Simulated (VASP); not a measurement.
Crystal: LaRh3C.

```
CELL_PARAMETERS angstrom
4.26694 0.00000 0.00000
0.00000 4.26694 0.00000
0.00000 0.00000 4.26694
ATOMIC_POSITIONS crystal
La 0.50000 0.50000 0.50000
Rh 0.50000 0.00000 0.00000
Rh 0.00000 0.50000 0.00000
Rh 0.00000 0.00000 0.50000
C 0.00000 0.00000 0.00000
```

The cell is a database's computed one.

```yaml
Program: VASP 6.6.1
Task: relaxation of cell and atoms
Functional: r2SCAN
Potentials_or_basis: VASP PAW PBE potentials, release 64 (La, Rh_pv, C)
Cutoff: 600 eV
k_mesh: 6 × 6 × 6
Occupations: gaussian, width 0.03 eV
Spin: no spin polarisation
```

At the start: pressure -4.1 GPa; volume 15.54 Å³/atom.

Where does the relaxation end?

Over 3 steps the energy falls by 4.5 meV/atom and the volume is 15.19 Å³/atom (-2.2 %); space group Pm-3m (No. 221, to 0.05 Å).

The path:
```tsv
step	energy change (eV)	largest force (eV/Å)	pressure (GPa)	volume (Å³)
1	0.0000	0.0000	-4.06	77.69
2	0.0344	0.0000	7.20	73.34
3	-0.0225	0.0000	-0.04	75.97
```

Final structure:
```yaml
crystal:
  lattice:
    - [4.23530, 0.00000, 0.00000]
    - [0.00000, 4.23530, 0.00000]
    - [0.00000, 0.00000, 4.23530]
  atoms:
    - { symbol: La, position: [0.50000, 0.50000, 0.50000] }
    - { symbol: Rh, position: [0.50000, 0.00000, 0.00000] }
    - { symbol: Rh, position: [0.00000, 0.50000, 0.00000] }
    - { symbol: Rh, position: [0.00000, 0.00000, 0.50000] }
    - { symbol: C, position: [0.00000, 0.00000, 0.00000] }
```

Caveat: the PAW data sets were made with another functional, which shifts forces and pressure a little.

Run time: the r2SCAN cell relaxation behind this (5 atoms in its input) needed 6.8 min (wall time) on one MPI rank of Intel Xeon Platinum 8488C (Sapphire Rapids). The command was `mpirun -np 1 vasp_std > vasp.out`. The host was shared with other jobs.
